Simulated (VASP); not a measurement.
Wanted: the native input for a VASP 6.6.1 run.

- Task: single point
- Functional: PBEsol
- Potentials or basis: VASP PAW PBE potentials, release 64 (Sr_sv, Mg)
- Cutoff: 520 eV
- k mesh: 6 × 4 × 4
- Occupations: fermi-dirac, width 0.1 eV
- Spin: no spin polarisation
- Dipole correction: no
- Further INCAR settings: ALGO = Normal; EDIFF = 1e-07; NBANDS = 20

The structure of SrMg lies in POSCAR:

```
SrMg
1.0
    4.1488880000      0.0000000000      0.0000000000
    0.0000000000      6.0917120000      0.0000000000
    0.0000000000      0.0000000000      6.0651730000
Sr Mg
2 2
Direct
    0.0000000000      0.0000000000      0.9042259998
    0.5000000000      0.5000000000      0.0957740002
    0.5241028439      0.0000000000      0.4143059992
    0.0000000000      0.5000000000      0.5856940008
```

One way to write it, as run:

INCAR

```
SYSTEM = SrMg
  ALGO = Normal
  EDIFF = 1E-7
  ENCUT = 520
  GGA = PS
  ISIF = 2
  ISMEAR = -1
  LASPH = .TRUE.
  LCHARG = .FALSE.
  LREAL = .FALSE.
  LWAVE = .FALSE.
  NBANDS = 20
  NELM = 60
  PREC = Accurate
  SIGMA = 0.1
```

KPOINTS

```
k-points
0
G
  6 4 4
  0 0 0
```

Potentials or basis: VASP PAW PBE potentials, release 64 (Sr_sv, Mg).

Run with:

```sh
$ cat potpaw_PBE.64/Sr_sv/POTCAR potpaw_PBE.64/Mg/POTCAR > POTCAR
$ mpirun -np 1 vasp_std > vasp.out
```

Results of the run:

| Property | Result |
| --- | --- |
| Pressure | -0.8 GPa |
| Largest force | 0.093 eV/Å |
| Band gap on the k mesh | zero (band 12 reaches 1.68 eV, above the bottom of band 13 at 1.50 eV) |

Caveat: the PAW data sets were made with another functional, which shifts forces and pressure a little.

Run time: 70 s on 1 thread of Intel(R) Xeon(R) Platinum 8559C (Emerald Rapids), on a shared host, peak memory 0.33 GiB.
